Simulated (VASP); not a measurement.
Write the native input for VASP 6.6.1 that does the following.

```
Task                   : single point
Functional             : PBEsol
Potentials or basis    : VASP PAW PBE potentials, release 64 (Na_pv, Al)
Cutoff                 : 520 eV
k mesh                 : 6 × 6 × 6
Occupations            : methfessel-paxton, width 0.15 eV
Spin                   : no spin polarisation
Dipole correction      : no
Further INCAR settings : ALGO = Fast; EDIFF = 1e-07; NBANDS = 20
```

The structure of Na3Al lies in POSCAR:

```
Na3Al
1.0
    0.0071759360      3.8113400592      3.7969678445
    3.8113400592      0.0071759360      3.7969678445
    3.8329903353      3.8329903353     -0.0144743401
Na Al
3 1
Direct
    0.2502213121      0.2502213121      0.2495586336
    0.7497786879      0.7497786879      0.7504413664
    0.5000000000      0.5000000000      0.5000000000
    0.0000000000      0.0000000000      0.0000000000
```

The cell comes from a database or a generator and needn't be the stable form of this composition.

These files were run (other wordings do the same):

INCAR

```
PREC = Accurate
ENCUT = 520
EDIFF = 1E-7
ISMEAR = 1
SIGMA = 0.15
LREAL = F
LASPH = T
NELM = 100
ALGO = Fast
ISIF = 2
LWAVE = F
LCHARG = F
GGA = PS
NBANDS = 20
```

KPOINTS

```
Automatic mesh
0
Gamma
  6 6 6
```

Potentials or basis: VASP PAW PBE potentials, release 64 (Na_pv, Al).

Command:

```console
$ cat potpaw_PBE.64/Na_pv/POTCAR potpaw_PBE.64/Al/POTCAR > POTCAR
$ mpirun -np 1 vasp_std > vasp.out
```

It gave:

```json
{"Pressure": "0.0 GPa", "Band gap on the k mesh": "none (metal or under the smearing width)"}
```

Caveat: the PAW data sets were made with another functional, which shifts forces and pressure a little.

Wall time 60 s on 1 thread of Intel(R) Xeon(R) 6975P-C (Granite Rapids), with other jobs on the host, peak memory 0.3 GiB.
